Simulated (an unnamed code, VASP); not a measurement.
# Cross-check of CuI between VASP and the unnamed code, part 2 of 3

Wanted: the spread between two codes on one cell, functional and k mesh.

VASP 6.6.1 and the unnamed code.

So far: The structure; the unnamed code: zone-centre phonons, PBEsol.

The database entry behind the starting cell differs from later determinations by our own check (about 0.4 % short), so it need not match the best structure at ambient conditions.

## (3) VASP: zone-centre phonons, PBEsol

Level of this step: PBEsol; plane waves and PAW (I, Cu) (VASP).

The same cell, functional and mesh now go to VASP, with its own data sets and cutoff.

Lines of VASP's logs that name or quote its potential files are left out.

Input file INCAR:

```
SYSTEM = CuI
PREC = Accurate
ENCUT = 450
EDIFF = 1E-08
NELM = 100
ISMEAR = 0
SIGMA = 0.03
LREAL = .FALSE.
ALGO = Normal
GGA = PS
NBANDS = 15
LASPH = .TRUE.
LORBIT = 11
LWAVE = .FALSE.
LCHARG = .FALSE.
KPAR = 4
IBRION = 8
LEPSILON = .TRUE.
LPEAD = .TRUE.
ISIF = 2
```

Input file POSCAR:

```
CuI
1.0
    0.0000000000      2.9689493459      2.9689493459
    2.9689493459      0.0000000000      2.9689493459
    2.9689493459      2.9689493459      0.0000000000
I Cu
1 1
Direct
    0.0000000000      0.0000000000      0.0000000000
    0.7500000000      0.7500000000      0.7500000000
```

Input file KPOINTS:

```
Automatic mesh
0
Gamma
10 10 10
0 0 0
```

Potentials, in the order of the species: I and Cu (PBE family, release 64).

Launch:

```
$ mpirun -np 4 vasp_std
```

Numbers of over 12 decimals in the logs are rounded to 6 here.

The log of the run:

```text
[banner, memory and clock lines left out]
running    4 mpi-ranks, on    1 nodes
 distrk:  each k-point on    1 cores,    4 groups
 distr:  one band on    1 cores,    1 groups

 POSCAR found type information on POSCAR I Cu
 POSCAR found :  2 types and       2 ions
|                                                                             |
|               ----> ADVICE to this user running VASP <----                  |
|                                                                             |
|     You enforced a specific xc type in the INCAR file but a different       |
|     [... a line on the potential file left out ...]
|     I HOPE YOU KNOW WHAT YOU ARE DOING!                                     |
|                                                                             |

 LDA part: xc-table for (Slater+PW92), standard interpolation
 POSCAR, INCAR and KPOINTS ok, starting setup
 FFT: planning ... GRIDC
 FFT: planning ... GRID_SOFT
 FFT: planning ... GRID
 WAVECAR not read
 entering main loop
       N       E                     dE             d eps       ncg     rms          rms(c)
DAV:   1     0.889073621014E+02    0.88907E+02   -0.69241E+03  1410   0.114E+03
DAV:   2    -0.118695176940E+01   -0.90094E+02   -0.82118E+02  1466   0.229E+02
DAV:   3    -0.650660318519E+01   -0.53197E+01   -0.52403E+01  1900   0.601E+01
DAV:   4    -0.665696587141E+01   -0.15036E+00   -0.15029E+00  1651   0.950E+00
DAV:   5    -0.666479342420E+01   -0.78276E-02   -0.78274E-02  2224   0.243E+00    0.635E+00
DAV:   6    -0.657209653369E+01    0.92697E-01   -0.45883E+00  1438   0.598E+01    0.411E+00
DAV:   7    -0.632302390360E+01    0.24907E+00   -0.10553E+00  1543   0.366E+01    0.177E+00
DAV:   8    -0.632441288570E+01   -0.13890E-02   -0.68401E-02  2137   0.483E+00    0.661E-01
DAV:   9    -0.631982046423E+01    0.45924E-02   -0.16369E-02  1707   0.376E+00    0.243E-01
DAV:  10    -0.631991829994E+01   -0.97836E-04   -0.78187E-04  1810   0.223E-01    0.197E-01
DAV:  11    -0.631983299682E+01    0.85303E-04   -0.24877E-04  1847   0.506E-01    0.471E-02
DAV:  12    -0.631983695281E+01   -0.39560E-05   -0.15165E-04  2311   0.283E-01    0.442E-02
DAV:  13    -0.631983796697E+01   -0.10142E-05   -0.92793E-06  1564   0.211E-02    0.395E-02
DAV:  14    -0.631983765938E+01    0.30759E-06   -0.14103E-06  2227   0.178E-02    0.789E-03
DAV:  15    -0.631983704427E+01    0.61511E-06   -0.12465E-06  2057   0.343E-02    0.110E-02
DAV:  16    -0.631983673958E+01    0.30469E-06   -0.53159E-07  2219   0.171E-02    0.186E-03
DAV:  17    -0.631983674961E+01   -0.10026E-07   -0.33972E-08  1690   0.374E-03    0.491E-04
DAV:  18    -0.631983678013E+01   -0.30521E-07   -0.46955E-09   978   0.214E-03    0.726E-04
DAV:  19    -0.631983678748E+01   -0.73478E-08   -0.24108E-09   845   0.105E-03
   1 F= -.63198368E+01 E0= -.63198368E+01  d E =-.100127E-12
 Linear response reoptimize wavefunctions to high precision
DAV:   1    -0.631983678430E+01    0.31785E-08   -0.16754E-09  1205   0.468E-04
DAV:   2    -0.631983678427E+01    0.30468E-10   -0.32560E-10   796   0.216E-04
 Linear response to external field (no local field effect), progress :
  Direction:   1
       N       E                     dE             d eps       ncg     rms          rms(c)
RMM:   1    -0.447373858906E+00   -0.44737E+00    0.57813E-01   859   0.193E+01
RMM:   2    -0.937069962304E+00   -0.48970E+00    0.11075E-01  1163   0.272E+00
RMM:   3    -0.966162950044E+00   -0.29093E-01    0.48570E-04  1218   0.114E+00
RMM:   4    -0.969580124576E+00   -0.34172E-02   -0.22264E-03  1334   0.413E-01
RMM:   5    -0.969930663326E+00   -0.35054E-03   -0.50662E-04  1293   0.119E-01
RMM:   6    -0.969939306458E+00   -0.86431E-05   -0.35235E-05  1298   0.373E-02
RMM:   7    -0.969940301593E+00   -0.99514E-06   -0.49495E-06  1317   0.129E-02
RMM:   8    -0.969940444163E+00   -0.14257E-06   -0.77183E-07  1287   0.488E-03
RMM:   9    -0.969940460375E+00   -0.16212E-07   -0.11694E-07  1148   0.164E-03
RMM:  10    -0.969940462857E+00   -0.24826E-08   -0.34477E-08   961   0.632E-04
 change of polarisation eV/A/(eV/A) component  1 :     1.940     0.813     0.228
 dielectric tensor                  component  1 :     7.707     2.810     0.790
 Linear response to external field (no local field effect), progress :
  Direction:   2
       N       E                     dE             d eps       ncg     rms          rms(c)
RMM:   1    -0.487872429417E+00   -0.48787E+00    0.67590E-01   860   0.191E+01
RMM:   2    -0.101847362099E+01   -0.53060E+00    0.12107E-01  1175   0.280E+00
RMM:   3    -0.105035416850E+01   -0.31881E-01   -0.39955E-03  1236   0.119E+00
RMM:   4    -0.105400375227E+01   -0.36496E-02   -0.17934E-03  1331   0.395E-01
RMM:   5    -0.105438244191E+01   -0.37869E-03   -0.61845E-04  1298   0.123E-01
RMM:   6    -0.105439116440E+01   -0.87225E-05   -0.36711E-05  1294   0.362E-02
RMM:   7    -0.105439225371E+01   -0.10893E-05   -0.50948E-06  1321   0.129E-02
RMM:   8    -0.105439238290E+01   -0.12919E-06   -0.67383E-07  1274   0.462E-03
RMM:   9    -0.105439239838E+01   -0.15486E-07   -0.37258E-08  1162   0.152E-03
RMM:  10    -0.105439240430E+01   -0.59176E-08   -0.30335E-09   963   0.550E-04
 change of polarisation eV/A/(eV/A) component  2 :     0.813     2.109    -0.343
 dielectric tensor                  component  2 :     2.811     8.291    -1.187
[...]
N       E                     dE             d eps       ncg     rms          rms(c)
RMM:   1    -0.411941468301E+00   -0.41194E+00    0.48930E-01  3100   0.182E+01
RMM:   2    -0.840609527145E+00   -0.42867E+00    0.92039E-02  4185   0.259E+00    0.130E+00
RMM:   3    -0.828100515776E+00    0.12509E-01   -0.24020E-02  7957   0.155E+00    0.777E-01
RMM:   4    -0.848941038328E+00   -0.20841E-01   -0.43363E-02  9477   0.128E+00    0.173E-01
RMM:   5    -0.853839214980E+00   -0.48982E-02   -0.24778E-03  8500   0.328E-01    0.796E-02
RMM:   6    -0.859893985310E+00   -0.60548E-02   -0.36085E-04  8724   0.150E-01    0.260E-02
RMM:   7    -0.859668530444E+00    0.22545E-03   -0.39033E-05  8922   0.495E-02    0.225E-02
RMM:   8    -0.860194283650E+00   -0.52575E-03   -0.17968E-05  8414   0.267E-02    0.732E-03
RMM:   9    -0.860280693741E+00   -0.86410E-04    0.29078E-05  8549   0.142E-02    0.471E-03
RMM:  10    -0.860240503955E+00    0.40190E-04   -0.21670E-06  9415   0.514E-03    0.145E-03
RMM:  11    -0.860217412419E+00    0.23092E-04    0.57407E-07  8980   0.156E-03    0.770E-04
RMM:  12    -0.860221110899E+00   -0.36985E-05    0.26210E-09  9278   0.634E-04    0.145E-04
RMM:  13    -0.860222895653E+00   -0.17848E-05    0.37264E-07  9245   0.249E-04    0.573E-05
RMM:  14    -0.860224352886E+00   -0.14572E-05   -0.17846E-07  7474   0.112E-04    0.623E-06
 change of polarisation eV/A/(eV/A) component  2 :     0.283     1.622     0.138
 dielectric tensor                  component  2 :     0.977     6.608     0.478
 Linear response to external field, progress :
  Direction:   3
       N       E                     dE             d eps       ncg     rms          rms(c)
RMM:   1    -0.412528487181E+00   -0.41253E+00    0.48343E-01  3099   0.182E+01
RMM:   2    -0.840615561686E+00   -0.42809E+00    0.92002E-02  4186   0.259E+00    0.130E+00
RMM:   3    -0.828096677041E+00    0.12519E-01   -0.23987E-02  7955   0.155E+00    0.777E-01
RMM:   4    -0.848947060845E+00   -0.20850E-01   -0.43418E-02  9481   0.128E+00    0.173E-01
RMM:   5    -0.853833826061E+00   -0.48868E-02   -0.24823E-03  8498   0.329E-01    0.797E-02
RMM:   6    -0.859893539444E+00   -0.60597E-02   -0.36372E-04  8723   0.150E-01    0.260E-02
RMM:   7    -0.859666828407E+00    0.22671E-03   -0.41061E-05  8936   0.493E-02    0.225E-02
RMM:   8    -0.860219364177E+00   -0.55254E-03   -0.13983E-05  8472   0.258E-02    0.674E-03
RMM:   9    -0.860276565438E+00   -0.57201E-04    0.26253E-05  8547   0.136E-02    0.470E-03
RMM:  10    -0.860239845136E+00    0.36720E-04   -0.23471E-06  9332   0.506E-03    0.158E-03
RMM:  11    -0.860217121214E+00    0.22724E-04    0.27714E-07  9023   0.154E-03    0.684E-04
RMM:  12    -0.860221070188E+00   -0.39490E-05    0.11905E-07  9250   0.637E-04    0.137E-04
RMM:  13    -0.860222913886E+00   -0.18437E-05    0.38693E-07  9231   0.246E-04    0.477E-05
RMM:  14    -0.860224401102E+00   -0.14872E-05   -0.15483E-07  7531   0.112E-04    0.787E-06
 change of polarisation eV/A/(eV/A) component  3 :     0.227     0.266     1.622
 dielectric tensor                  component  3 :     0.785     0.919     6.608
 Linear response DOF=           2
 Linear response progress:
  Degree of freedom:   1/  2
       N       E                     dE             d eps       ncg     rms          rms(c)
RMM:   1    -0.761211273106E-01   -0.76121E-01    0.89043E-02 11579   0.224E+00
RMM:   2    -0.767904190090E-01   -0.66929E-03   -0.63566E-03  7887   0.934E-01    0.104E-01
RMM:   3    -0.774505954676E-01   -0.66018E-03   -0.24455E-03  8855   0.329E-01    0.436E-02
RMM:   4    -0.775249939096E-01   -0.74398E-04   -0.22545E-04  9011   0.101E-01    0.441E-02
RMM:   5    -0.776106756156E-01   -0.85682E-04   -0.29602E-05  8886   0.376E-02    0.361E-03
RMM:   6    -0.775964951378E-01    0.14180E-04   -0.30938E-06  8920   0.114E-02    0.148E-03
RMM:   7    -0.775834213559E-01    0.13074E-04   -0.33541E-07  8953   0.457E-03    0.749E-04
RMM:   8    -0.775802070778E-01    0.32143E-05   -0.13079E-07  8625   0.206E-03    0.722E-04
RMM:   9    -0.775798202228E-01    0.38685E-06   -0.25845E-08  9295   0.880E-04    0.608E-04
RMM:  10    -0.775802670758E-01   -0.44685E-06   -0.14559E-08  9213   0.288E-04    0.312E-04
RMM:  11    -0.775801359985E-01    0.13108E-06   -0.43694E-09  8997   0.134E-04    0.120E-04
RMM:  12    -0.775800575697E-01    0.78429E-07    0.15592E-08  9282   0.575E-05    0.749E-05
RMM:  13    -0.775799923794E-01    0.65190E-07   -0.73145E-09  8887   0.397E-05    0.438E-06
RMM:  14    -0.775799533706E-01    0.39009E-07   -0.24300E-09  9576   0.302E-05    0.147E-05
RMM:  15    -0.775799676556E-01   -0.14285E-07   -0.10040E-09  8859   0.232E-05    0.493E-06
RMM:  16    -0.775799681586E-01   -0.50294E-09    0.12776E-10  8272   0.210E-05    0.116E-06
 first order change of Fermi-energy   0.29020E-03
 force on displaced ion       1 direction 1 :  -3.291   0.000   0.000
 Born effective charge ion    1 direction 1 :  -1.006   0.000   0.000
 Linear response progress:
  Degree of freedom:   2/  2
       N       E                     dE             d eps       ncg     rms          rms(c)
RMM:   1    -0.246544712489E+00   -0.24654E+00   -0.12488E-01  7337   0.482E+00
RMM:   2    -0.246348112311E+00    0.19660E-03   -0.75399E-03  7095   0.987E-01    0.815E-02
RMM:   3    -0.246661495102E+00   -0.31338E-03   -0.88558E-04  8013   0.234E-01    0.488E-02
RMM:   4    -0.247010933986E+00   -0.34944E-03   -0.85793E-05  8473   0.747E-02    0.485E-03
RMM:   5    -0.247002310727E+00    0.86233E-05   -0.53118E-06  8553   0.176E-02    0.345E-03
RMM:   6    -0.247000424378E+00    0.18863E-05   -0.47961E-07  8720   0.677E-03    0.149E-03
RMM:   7    -0.247005681460E+00   -0.52571E-05   -0.11995E-07  8697   0.268E-03    0.773E-04
RMM:   8    -0.247003197615E+00    0.24838E-05   -0.17004E-08  8814   0.870E-04    0.283E-04
RMM:   9    -0.247002519081E+00    0.67853E-06   -0.28717E-09  8806   0.316E-04    0.359E-05
RMM:  10    -0.247002821719E+00   -0.30264E-06   -0.24307E-09  8718   0.150E-04    0.225E-05
RMM:  11    -0.247002884241E+00   -0.62521E-07   -0.77196E-10  9016   0.660E-05    0.436E-06
RMM:  12    -0.247002919011E+00   -0.34770E-07   -0.86796E-10  8863   0.393E-05    0.795E-06
RMM:  13    -0.247002922793E+00   -0.37823E-08   -0.16654E-09  8982   0.302E-05    0.198E-06
 first order change of Fermi-energy  -0.36934E-04
 force on displaced ion       2 direction 1 :  -3.300   0.000   0.000
 Born effective charge ion    2 direction 1 :   1.005   0.000   0.000
 Born effective charges drift removed
 Linear response finished
```

OUTCAR, selected parts (step 3):

```text
ion  position               nearest neighbor table
   1  0.000  0.000  0.000-   2 2.57   2 2.57   2 2.57   2 2.57
   2  0.750  0.750  0.750-   1 2.57   1 2.57   1 2.57   1 2.57

  LATTYP: Found a face centered cubic cell.
 ALAT       =     5.9378986918

 Subroutine GETGRP returns: Found 24 space group operations
 (whereof 24 operations were pure point group operations)

The static configuration has the point symmetry T_d .

 Found     47 irreducible k-points:

   k-points           NKPTS =     47   k-points in BZ     NKDIM =     47   number of bands    NBANDS=     15

   dimension x,y,z NGX =    30 NGY =   30 NGZ =   30
   dimension x,y,z NGXF=    60 NGYF=   60 NGZF=   60

   ENCUT  =  450.0 eV  33.07 Ry    5.75 a.u.   7.26  7.26  7.26*2*pi/ulx,y,z

   NELECT =      18.0000    total number of electrons

 k-points in reciprocal lattice and weights: Automatic mesh
   0.00000000  0.00000000  0.00000000       0.001
   0.10000000  0.00000000  0.00000000       0.008
   0.20000000  0.00000000  0.00000000       0.008
   0.30000000  0.00000000  0.00000000       0.008
   0.40000000  0.00000000  0.00000000       0.008
   0.50000000  0.00000000  0.00000000       0.004
   0.10000000  0.10000000  0.00000000       0.006
   0.20000000  0.10000000  0.00000000       0.024
   0.30000000  0.10000000  0.00000000       0.024
[...]
-0.30000000  0.40000000  0.20000000       0.024
  -0.30000000  0.50000000  0.20000000       0.012

 average (electrostatic) potential at core
       1 -91.7025       2 -65.3000

  Total       -0.0006545     -0.0006545     -0.0006545     -0.0000000     -0.0000000      0.0000000
  in kB       -0.0200341     -0.0200341     -0.0200341     -0.0000000     -0.0000000      0.0000000
  external PRESSURE =      -0.0200341 kB  Pullay stress =       0.0000000 kB

  energy-cutoff  :      450.00
  volume of cell :       52.34
      direct lattice vectors                 reciprocal lattice vectors
     0.000000000  2.968949346  2.968949346    -0.168409744  0.168409744  0.168409744
     2.968949346  0.000000000  2.968949346     0.168409744 -0.168409744  0.168409744
     2.968949346  2.968949346  0.000000000     0.168409744  0.168409744 -0.168409744

 POSITION                                       TOTAL-FORCE (eV/Angst)
 -----------------------------------------------------------------------------------
      0.00000      0.00000      0.00000         0.000000      0.000000      0.000000
      4.45342      4.45342      4.45342        -0.000000     -0.000000     -0.000000
 -----------------------------------------------------------------------------------
    total drift:                               -0.000001     -0.000001     -0.000001

 MACROSCOPIC STATIC DIELECTRIC TENSOR (including local field effects in DFT)
 ------------------------------------------------------
           6.608484    -0.000000     0.000000
          -0.000000     6.608484     0.000000
           0.000000    -0.000000     6.608484
 ------------------------------------------------------

 PIEZOELECTRIC TENSOR (including local field effects)  for field in x, y, z        (C/m^2)
          XX          YY          ZZ          XY          YZ          ZX
  --------------------------------------------------------------------------------
  x     0.00000     0.00000    -0.00000     0.00000    -0.31640     0.00000
  y    -0.00000     0.00000     0.00000     0.00000     0.00000    -0.31640
  z     0.00000    -0.00000     0.00000    -0.31640     0.00000     0.00000

 BORN EFFECTIVE CHARGES (including local field effects) (in |e|, cummulative output)
 ---------------------------------------------------------------------------------
 ion    1
    1    -1.00581     0.00000     0.00000
    2     0.00000    -1.00581     0.00000
    3    -0.00000    -0.00000    -1.00581
 ion    2
    1     1.00581    -0.00000    -0.00000
    2    -0.00000     1.00581    -0.00000
    3     0.00000     0.00000     1.00581

 Eigenvectors and eigenvalues of the dynamical matrix
 ----------------------------------------------------

   1 f  =    4.362099 THz    27.407878 2PiTHz  145.503968 cm-1    18.040185 meV
             X         Y         Z           dx          dy          dz
      0.000000  0.000000  0.000000     0.577126   -0.000000    0.000000
      4.453424  4.453424  4.453424    -0.816655    0.000000    0.000000

   2 f  =    4.362099 THz    27.407878 2PiTHz  145.503968 cm-1    18.040185 meV
             X         Y         Z           dx          dy          dz
      0.000000  0.000000  0.000000    -0.000000   -0.577126    0.000000
      4.453424  4.453424  4.453424     0.000000    0.816655    0.000000

   3 f  =    4.362099 THz    27.407878 2PiTHz  145.503968 cm-1    18.040185 meV
             X         Y         Z           dx          dy          dz
      0.000000  0.000000  0.000000     0.000000    0.000000   -0.577126
      4.453424  4.453424  4.453424     0.000000   -0.000000    0.816655

   4 f/i=    0.002719 THz     0.017086 2PiTHz    0.090706 cm-1     0.011246 meV
             X         Y         Z           dx          dy          dz
      0.000000  0.000000  0.000000    -0.014720    0.174612    0.797634
      4.453424  4.453424  4.453424    -0.010403    0.123398    0.563684

   5 f/i=    0.002719 THz     0.017086 2PiTHz    0.090706 cm-1     0.011246 meV
             X         Y         Z           dx          dy          dz
      0.000000  0.000000  0.000000     0.816486   -0.004338    0.016018
      4.453424  4.453424  4.453424     0.577007   -0.003066    0.011320

   6 f/i=    0.002719 THz     0.017086 2PiTHz    0.090706 cm-1     0.011246 meV
             X         Y         Z           dx          dy          dz
      0.000000  0.000000  0.000000    -0.007662   -0.797758    0.174498
      4.453424  4.453424  4.453424    -0.005415   -0.563771    0.123317

 MACROSCOPIC STATIC DIELECTRIC TENSOR IONIC CONTRIBUTION
 ------------------------------------------------------
           1.061401     0.000000     0.000000
           0.000000     1.061401     0.000000
           0.000000     0.000000     1.061401
 ------------------------------------------------------

 ELASTIC MODULI CONTR FROM IONIC RELAXATION (kBar)
 Direction    XX          YY          ZZ          XY          YZ          ZX
 --------------------------------------------------------------------------------
 XX          -0.0000     -0.0000     -0.0000      0.0000     -0.0000     -0.0000
 YY          -0.0000     -0.0000     -0.0000      0.0000      0.0000      0.0000
 ZZ          -0.0000     -0.0000     -0.0000      0.0000      0.0000     -0.0000
 XY           0.0000      0.0000      0.0000   -181.5060     -0.0000     -0.0000
 YZ          -0.0000      0.0000      0.0000     -0.0000   -181.5060     -0.0000
 ZX          -0.0000      0.0000     -0.0000     -0.0000     -0.0000   -181.5060
 --------------------------------------------------------------------------------

 PIEZOELECTRIC TENSOR IONIC CONTR  for field in x, y, z        (C/m^2)
          XX          YY          ZZ          XY          YZ          ZX
  --------------------------------------------------------------------------------
  x     0.00000    -0.00000    -0.00000     0.00000     0.41301     0.00000
  y     0.00000    -0.00000     0.00000     0.00000     0.00000     0.41301
  z    -0.00000    -0.00000    -0.00000     0.41301     0.00000     0.00000
```

Energies printed during the response cycles are not total energies of the cell. The dielectric response converges more slowly with the mesh than energies do, so tensor and charges may still move on a finer one.

## (4) Comparison

Known differences besides the PAW data sets themselves: the data sets hold 36 valence electrons in the unnamed code (default PAW (the set named soft_2) files) and 18 in VASP; the cutoff is 420 eV in the unnamed code and 450 eV in VASP; the unnamed code makes its cores anew for this functional, VASP keeps those of its PBE data sets. Total energies have different zeros and are not compared.

The two programs side by side:

```
                                     quantity  unnamed  VASP  difference
                                        ε∞ xx    6.70   6.61     +1.42 %
                                        ε∞ yy    6.70   6.61     +1.42 %
                                        ε∞ zz    6.70   6.61     +1.42 %
 Born charge of I1 (mean of the diagonal) (e)   -1.00  -1.01        0.00
Born charge of Cu2 (mean of the diagonal) (e)    1.00   1.01        0.00
                           mode 4 to 6 (cm⁻¹)   144.8  145.5     -0.45 %
```

(Continued in part 3 of 3.)

[Lines on the potential files, build, host, timing and source positions are cut from VASP's logs without a mark.]

[Logs are printed without paths, hosts, clocks, repeated set-up lines and the standing remarks that a program may print on its own settings, such as how far it seeks lower states.]

[Hosts, paths, dates, database ids (printed as entryN), source tags and the programs' standing remarks are cut or masked in the printed files.]
